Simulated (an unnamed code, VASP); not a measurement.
# Cross-check of WF6 (Pnma) between VASP and the unnamed code

One calculation is typed for both programs; each brings its own data sets. How far apart do they land? Of the first pair: The structure shown is the start of the unnamed-code relaxation below; VASP solves that cell, so the two are compared at the walk's first step.

Calculated with the unnamed code; plane waves, with VASP 6.6.1 beside it; PBE.

### Step 1. Starting point

The structure is orthorhombic, space group Pnma (No. 62). Conventional cell: a = 9.385 Å, b = 8.539 Å, c = 4.962 Å, α = 90.00°, β = 90.00°, γ = 90.00°. W has 6 F at 1.85 Å nearest. Nearest to F lie 1 W at 1.85 Å. F has 1 W at 1.85 Å nearest. Farther neighbours and most contacts between anions are not listed.

### Step 2. The unnamed code: relaxation, PBE

The unnamed code runs on its default PAW (the set named soft_2) files.

The two programs are compared at the cell with which this relaxation starts, whose forces are those of its first step.

input.yaml reads:

```yaml
crystal:
  lattice:
    - [9.3851333, 0.0, 0.0]
    - [0.0, 8.5387204, 0.0]
    - [0.0, 0.0, 4.9624074]
  atoms:
    - { symbol: W, position: [0.37213289, 0.75, 0.58300955] }
    - { symbol: W, position: [0.12786711, 0.25, 0.08300955] }
    - { symbol: W, position: [0.62786711, 0.25, 0.41699045] }
    - { symbol: W, position: [0.87213289, 0.75, 0.91699045] }
    - { symbol: F, position: [0.74086475, 0.40337516, 0.57076005] }
    - { symbol: F, position: [0.75913525, 0.59662484, 0.07076005] }
    - { symbol: F, position: [0.25913525, 0.90337516, 0.42923995] }
    - { symbol: F, position: [0.24086475, 0.09662484, 0.92923995] }
    - { symbol: F, position: [0.98775507, 0.75, 0.21922521] }
    - { symbol: F, position: [0.51224493, 0.25, 0.71922521] }
    - { symbol: F, position: [0.01224493, 0.25, 0.78077479] }
    - { symbol: F, position: [0.48775507, 0.75, 0.28077479] }
    - { symbol: F, position: [0.75622827, 0.75, 0.61440494] }
    - { symbol: F, position: [0.74377173, 0.25, 0.11440494] }
    - { symbol: F, position: [0.24377173, 0.25, 0.38559506] }
    - { symbol: F, position: [0.25622827, 0.75, 0.88559506] }
    - { symbol: F, position: [0.98556297, 0.90273007, 0.76132352] }
    - { symbol: F, position: [0.51443703, 0.09726993, 0.26132352] }
    - { symbol: F, position: [0.01443703, 0.40273007, 0.23867648] }
    - { symbol: F, position: [0.48556297, 0.59726993, 0.73867648] }
    - { symbol: F, position: [0.01443703, 0.09726993, 0.23867648] }
    - { symbol: F, position: [0.48556297, 0.90273007, 0.73867648] }
    - { symbol: F, position: [0.98556297, 0.59726993, 0.76132352] }
    - { symbol: F, position: [0.51443703, 0.40273007, 0.26132352] }
    - { symbol: F, position: [0.75913525, 0.90337516, 0.07076005] }
    - { symbol: F, position: [0.74086475, 0.09662484, 0.57076005] }
    - { symbol: F, position: [0.24086475, 0.40337516, 0.92923995] }
    - { symbol: F, position: [0.25913525, 0.59662484, 0.42923995] }
basis:
  ecutwfc: 420
  xc_grid: 2
hamiltonian:
  xc: pbe
kpoints:
  mp_grid: { grid: [3, 3, 6] }
scf:
  occupations: { method: fermi_dirac, width: 0.01 }
  max_iter: 150
output:
  forces: true
  stress: true
relax:
  f_tol: 0.01
  max_steps: 60
  cell: {}
checkpoint:
  write: "../pbe.run"
  compress: false
  write_wavefunctions: false
  write_every: 100000
```

Launch:

```console
dft run input.yaml --threads 4 --pin off --max-ram 5652MiB --backend cpu --events-out ev --progress --plain --runs-dir out
```

Numbers of over 12 decimals in the logs are rounded to 6 here.

Log:

```text
Engine: dft, aarch64-unknown-linux-gnu
Pseudopotentials: kind: paw
Pseudopotential: W, paw, valence charge 14, recommended cutoff 420 eV (normal), W.paw
Pseudopotential: F, paw, valence charge 7, recommended cutoff 420 eV (normal), F.paw
Functional definition: PBE
  parameter kappa = 0.804
  parameter beta = 0.066725
  exchange = pbe_x(kappa = kappa, mu = beta*pi^2/3)
  correlation = pbe_c(beta = beta)
Crystal: 28 atoms, lattice volume = 397.673 Å³
Basis set: ecut = 420 eV, 7815 PW (Γ), exchange–correlation on 128×120×72 points (8 copies of the dense FFT grid, shifted against one another)
Bands: 140, of which v1, the nominal top of the filled ones, is band 112 counted from 1 (111 counted from 0)
Symmetry: 8 space group operations
Space group: Pnma (ITA 62), of the structure as read, at distance tolerance 7.4e-5 Å
k-points: 16 of 54
Non-local potential: W, projectors of the file, l = 0: 3, l = 1: 2, l = 2: 2, l = 3: 1
Non-local potential: F, projectors of the file, l = 0: 2, l = 1: 2, l = 2: 1
PAW form: soft (Blöchl's): semilocal exchange-correlation on the pseudo side does not see the compensation charge
PAW one-centre angular grid: W, 590 points (default); XC on 64 Gauss nodes
PAW one-centre angular grid: F, 110 points (default); XC on 64 Gauss nodes
Initial density: superposition of atomic densities (neutral atoms: chi_scale 0, normalization atom), corrected by the library's trained network
Initial wavefunctions: pseudopotential atomic-orbital guess
Functional: x = pbe(κ = 0.804, μ = 0.219515), c = pbe(β = 0.066725)
SCF iter   1: F=—  HF=-60949.130028 eV  |F-HF|=—  |Δ(HF+E_count)|=         —  Δρ=2.43e-3  dr2=1.46e-2  ethr=1.77e-3  ⟨swp⟩=6.9  Hψ=8261  notcnv=0  defer=74
preconditioner: auto → Resta (q_TF=auto, 2.479 Å⁻¹)  ε∞=4.0  [insulator: Δε(μ)=5.015 eV  Ē_g=14.998 eV  σ=0.010 eV  W_gap=1.00  n_scr=90 (ndim 8)  ℏωp=25.8 eV  f_vac=0.221  D(μ)=0.00/eV (n_scr^D=0)  ε∞_Penn≈4.0]
SCF iter   2: F=—  HF=-60949.132126 eV  |F-HF|=—  |Δ(HF+E_count)|=   2.10e-3  Δρ=8.91e-4  dr2=2.27e-3  ethr=6.53e-6  ⟨swp⟩=2.0  Hψ=4463  notcnv=0  defer=256
SCF iter   3: F=—  HF=-60949.133086 eV  |F-HF|=—  |Δ(HF+E_count)|=   9.60e-4  Δρ=4.25e-4  dr2=5.96e-4  ethr=1.02e-6  ⟨swp⟩=2.0  Hψ=3328  notcnv=0  defer=256
SCF iter   4: F=—  HF=-60949.133403 eV  |F-HF|=—  |Δ(HF+E_count)|=   3.17e-4  Δρ=1.59e-4  dr2=6.63e-5  ethr=2.66e-7  ⟨swp⟩=2.0  Hψ=3126  notcnv=0  defer=256
SCF iter   5: F=—  HF=-60949.134007 eV  |F-HF|=—  |Δ(HF+E_count)|=   6.04e-4  Δρ=7.50e-5  dr2=1.72e-5  ethr=2.96e-8  ⟨swp⟩=2.0  Hψ=3504  notcnv=0  defer=256
SCF iter   6: F=—  HF=-60949.134008 eV  |F-HF|=—  |Δ(HF+E_count)|=   6.48e-7  Δρ=2.71e-5  dr2=2.16e-6  ethr=7.67e-9  ⟨swp⟩=2.1  Hψ=3264  notcnv=0  defer=256
SCF iter   7: F=—  HF=-60949.134009 eV  |F-HF|=—  |Δ(HF+E_count)|=   1.28e-6  Δρ=8.11e-6  dr2=3.02e-7  ethr=9.63e-10  ⟨swp⟩=2.2  Hψ=3131  notcnv=0  defer=256
SCF iter   8: F=-60949.134009 eV  HF=-60949.134009 eV  |F-HF|=1.48e-9  |Δ(HF+E_count)|=   6.41e-8  Δρ=2.25e-6  dr2=2.29e-8  ethr=4.46e-11  ⟨swp⟩=4.0  Hψ=6791  notcnv=0
SCF 1 converged in 8 iterations: F = -60949.134009 eV  dr2 = 2.29e-8
  greatest PAW one-centre occupation: 1.000 electrons in one spin orbital (limit 2), on the W atom at site 3 (counted from 0), in its partial waves of l = 0
relax step   1: F+E_penalty+E_count = -60949.13400917 eV  Δ(F+E_penalty+E_count) = +0.000e0 eV  max|allowed force component| = 1.505e-2 eV/Å  Δτ_max = 0.0000 Å  P = +2.363 GPa  Ω = 397.673 Å³  (8 SCF iters, dr2 threshold 1.00e-7 eV, accepted)
[...]
relax step  23: F+E_penalty+E_count = -60949.75919527 eV  Δ(F+E_penalty+E_count) = +7.664e-3 eV  max|allowed force component| = 1.290e-3 eV/Å  Δτ_max = 0.0048 Å  P = -0.002 GPa  Ω = 542.190 Å³  energy of the carried Pulay correction = -4.383e-2 eV  (7 SCF iters, dr2 threshold 7.40e-9 eV, accepted)
[...]
relax step  24: F+E_penalty+E_count = -60949.80509952 eV  Δ(F+E_penalty+E_count) = -4.590e-2 eV  max|allowed force component| = 8.407e-4 eV/Å  Δτ_max = 0.0000 Å  P = +0.042 GPa  Ω = 542.190 Å³  stress off target by 4.74e-2 GPa  SCF on the basis re-selected at this cell (its energy is not comparable with the rows above)  (7 SCF iters)
basis re-selected at this cell: Δ(F+E_penalty+E_count) = -4.590e-2 eV, ΔP = +0.044 GPa vs the last step (what re-selecting the basis moved, of the pressure what is left beyond the Pulay correction that the steps carried, after the strain that the cell walked since its last selection, with what the two solves' SCF thresholds leave and, on support functions, any second-order correction that the steps lacked; it is no m [...]
SCF converged after 7 iterations
Free energy (F): -60949.805100 eV
Harris-Foulkes:  -60949.805100 eV  (|F-HF|=1.46e-11)
Internal energy: -60949.805100 eV  (E = F + TS)
E sigma→0 (E₀):  -60949.805100 eV
Fermi energy:    -0.422759 eV
--- Per-component energies (eV) ---
  E_band       = -3338.450315
  E_kinetic    = 6694.354583
  E_local      = -27808.341241  (includes V_loc(G=0)·N_el)
  E_nonlocal   = 1740.351575
  E_hartree    = 10737.780205
  E_xc         = -2957.552989
  E_vxc        = -3374.951183  (∫ρ·V_xc dr)
  E_paw        = -39046.933345  (= ΣΔE_a)
  E_vpaw       = -2065.474628  (= ΣTr[D̂ρ^β])
  E_aug_tail   = 0.049817  (compensation charges beyond the density's cutoff)
  E_ewald      = -10309.513704
  E_smearing   = -0.000000  (= −TS)
  E_closure    = -0.000000  (closes the sum)
  Σ components = -60949.805100   (vs F -60949.805100, Δ=0.00e0)
--- Forces (eV/Å), atoms counted from 1 ---
  atom   1  W     -0.00019375    -0.00000000    -0.00060849
  atom   2  W      0.00019375    -0.00000000    -0.00060849
  atom   3  W      0.00019375     0.00000000     0.00060849
  atom   4  W     -0.00019375     0.00000000     0.00060849
  atom   5  F      0.00082448    -0.00084070     0.00057295
  atom   6  F     -0.00082448     0.00084070     0.00057295
  atom   7  F     -0.00082448    -0.00084070    -0.00057295
  atom   8  F      0.00082448     0.00084070    -0.00057295
  atom   9  F      0.00033378     0.00000000     0.00020311
  atom  10  F     -0.00033378     0.00000000     0.00020311
  atom  11  F     -0.00033378    -0.00000000    -0.00020311
  atom  12  F      0.00033378    -0.00000000    -0.00020311
  atom  13  F     -0.00003664    -0.00000000    -0.00054347
  atom  14  F      0.00003664    -0.00000000    -0.00054347
  atom  15  F      0.00003664     0.00000000     0.00054347
  atom  16  F     -0.00003664     0.00000000     0.00054347
  atom  17  F      0.00083532    -0.00062080    -0.00067151
  atom  18  F     -0.00083532     0.00062080    -0.00067151
  atom  19  F     -0.00083532    -0.00062080     0.00067151
  atom  20  F      0.00083532     0.00062080     0.00067151
  atom  21  F     -0.00083532     0.00062080     0.00067151
  atom  22  F      0.00083532    -0.00062080     0.00067151
  atom  23  F      0.00083532     0.00062080    -0.00067151
  atom  24  F     -0.00083532    -0.00062080    -0.00067151
  atom  25  F     -0.00082448    -0.00084070     0.00057295
  atom  26  F      0.00082448     0.00084070     0.00057295
  atom  27  F      0.00082448    -0.00084070    -0.00057295
  atom  28  F     -0.00082448     0.00084070    -0.00057295
  max |Σ_I F_I| component: 2.17e-19 eV/Å
--- Stress (GPa, compression-positive) ---
        0.047354       0.000000      -0.000000
        0.000000       0.034849       0.000000
       -0.000000       0.000000       0.044479
  P = ⅓ Tr σ = 0.0422 GPa (0.422 kbar)
--- Relaxed structure (19 steps of the walk, 18 accepted, 5 SCFs on fresh bases) ---
  F+E_penalty+E_count = -60949.80509952 eV   max|allowed force component| = 8.407e-4 eV/Å   (the final SCF, on the basis selected at the relaxed cell)
  cell:  # Å, volume = 542.1898 Å³
    - [10.415470, 0, -1.1407830827049924e-16]
    - [0, 9.457495, 0]
    - [-6.03191263294051e-17, 0, 5.504228]
  atoms:
    - { symbol: W, position: [0.364954, 0.750000, 0.568907] }
    - { symbol: W, position: [0.135046, 0.25, 0.068907] }
    - { symbol: W, position: [0.635046, 0.25, 0.431093] }
    - { symbol: W, position: [0.864954, 0.750000, 0.931093] }
    - { symbol: F, position: [0.736641, 0.388854, 0.571194] }
    - { symbol: F, position: [0.763359, 0.611146, 0.071194] }
    - { symbol: F, position: [0.263359, 0.888854, 0.428806] }
    - { symbol: F, position: [0.236641, 0.111146, 0.928806] }
    - { symbol: F, position: [0.969687, 0.750000, 0.203604] }
    - { symbol: F, position: [0.530313, 0.25, 0.703604] }
    - { symbol: F, position: [0.030313, 0.25, 0.796396] }
    - { symbol: F, position: [0.469687, 0.750000, 0.296396] }
    - { symbol: F, position: [0.759748, 0.750000, 0.658854] }
    - { symbol: F, position: [0.740252, 0.25, 0.158854] }
    - { symbol: F, position: [0.240252, 0.25, 0.341146] }
    - { symbol: F, position: [0.259748, 0.750000, 0.841146] }
    - { symbol: F, position: [0.966845, 0.888393, 0.790245] }
    - { symbol: F, position: [0.533155, 0.111607, 0.290245] }
    - { symbol: F, position: [0.033155, 0.388393, 0.209755] }
    - { symbol: F, position: [0.466845, 0.611607, 0.709755] }
    - { symbol: F, position: [0.033155, 0.111607, 0.209755] }
    - { symbol: F, position: [0.466845, 0.888393, 0.709755] }
    - { symbol: F, position: [0.966845, 0.611607, 0.790245] }
    - { symbol: F, position: [0.533155, 0.388393, 0.290245] }
    - { symbol: F, position: [0.763359, 0.888854, 0.071194] }
    - { symbol: F, position: [0.736641, 0.111146, 0.571194] }
    - { symbol: F, position: [0.236641, 0.388854, 0.928806] }
    - { symbol: F, position: [0.263359, 0.611146, 0.428806] }
```

Run time: 6.9 min. Hardware: 4 threads of Arm Neoverse V2, shared host.

(Continued in part 2 of 3.)

[Lines on the potential files, build, host, timing and source positions are cut from VASP's logs without a mark.]

[Logs are printed without paths, hosts, clocks, repeated set-up lines and the standing remarks that a program may print on its own settings, such as how far it seeks lower states.]

[Hosts, paths, dates, database ids (printed as entryN), source tags and the programs' standing remarks are cut or masked in the printed files.]

[VASP runs that did not converge can be left out without a line of their own.]
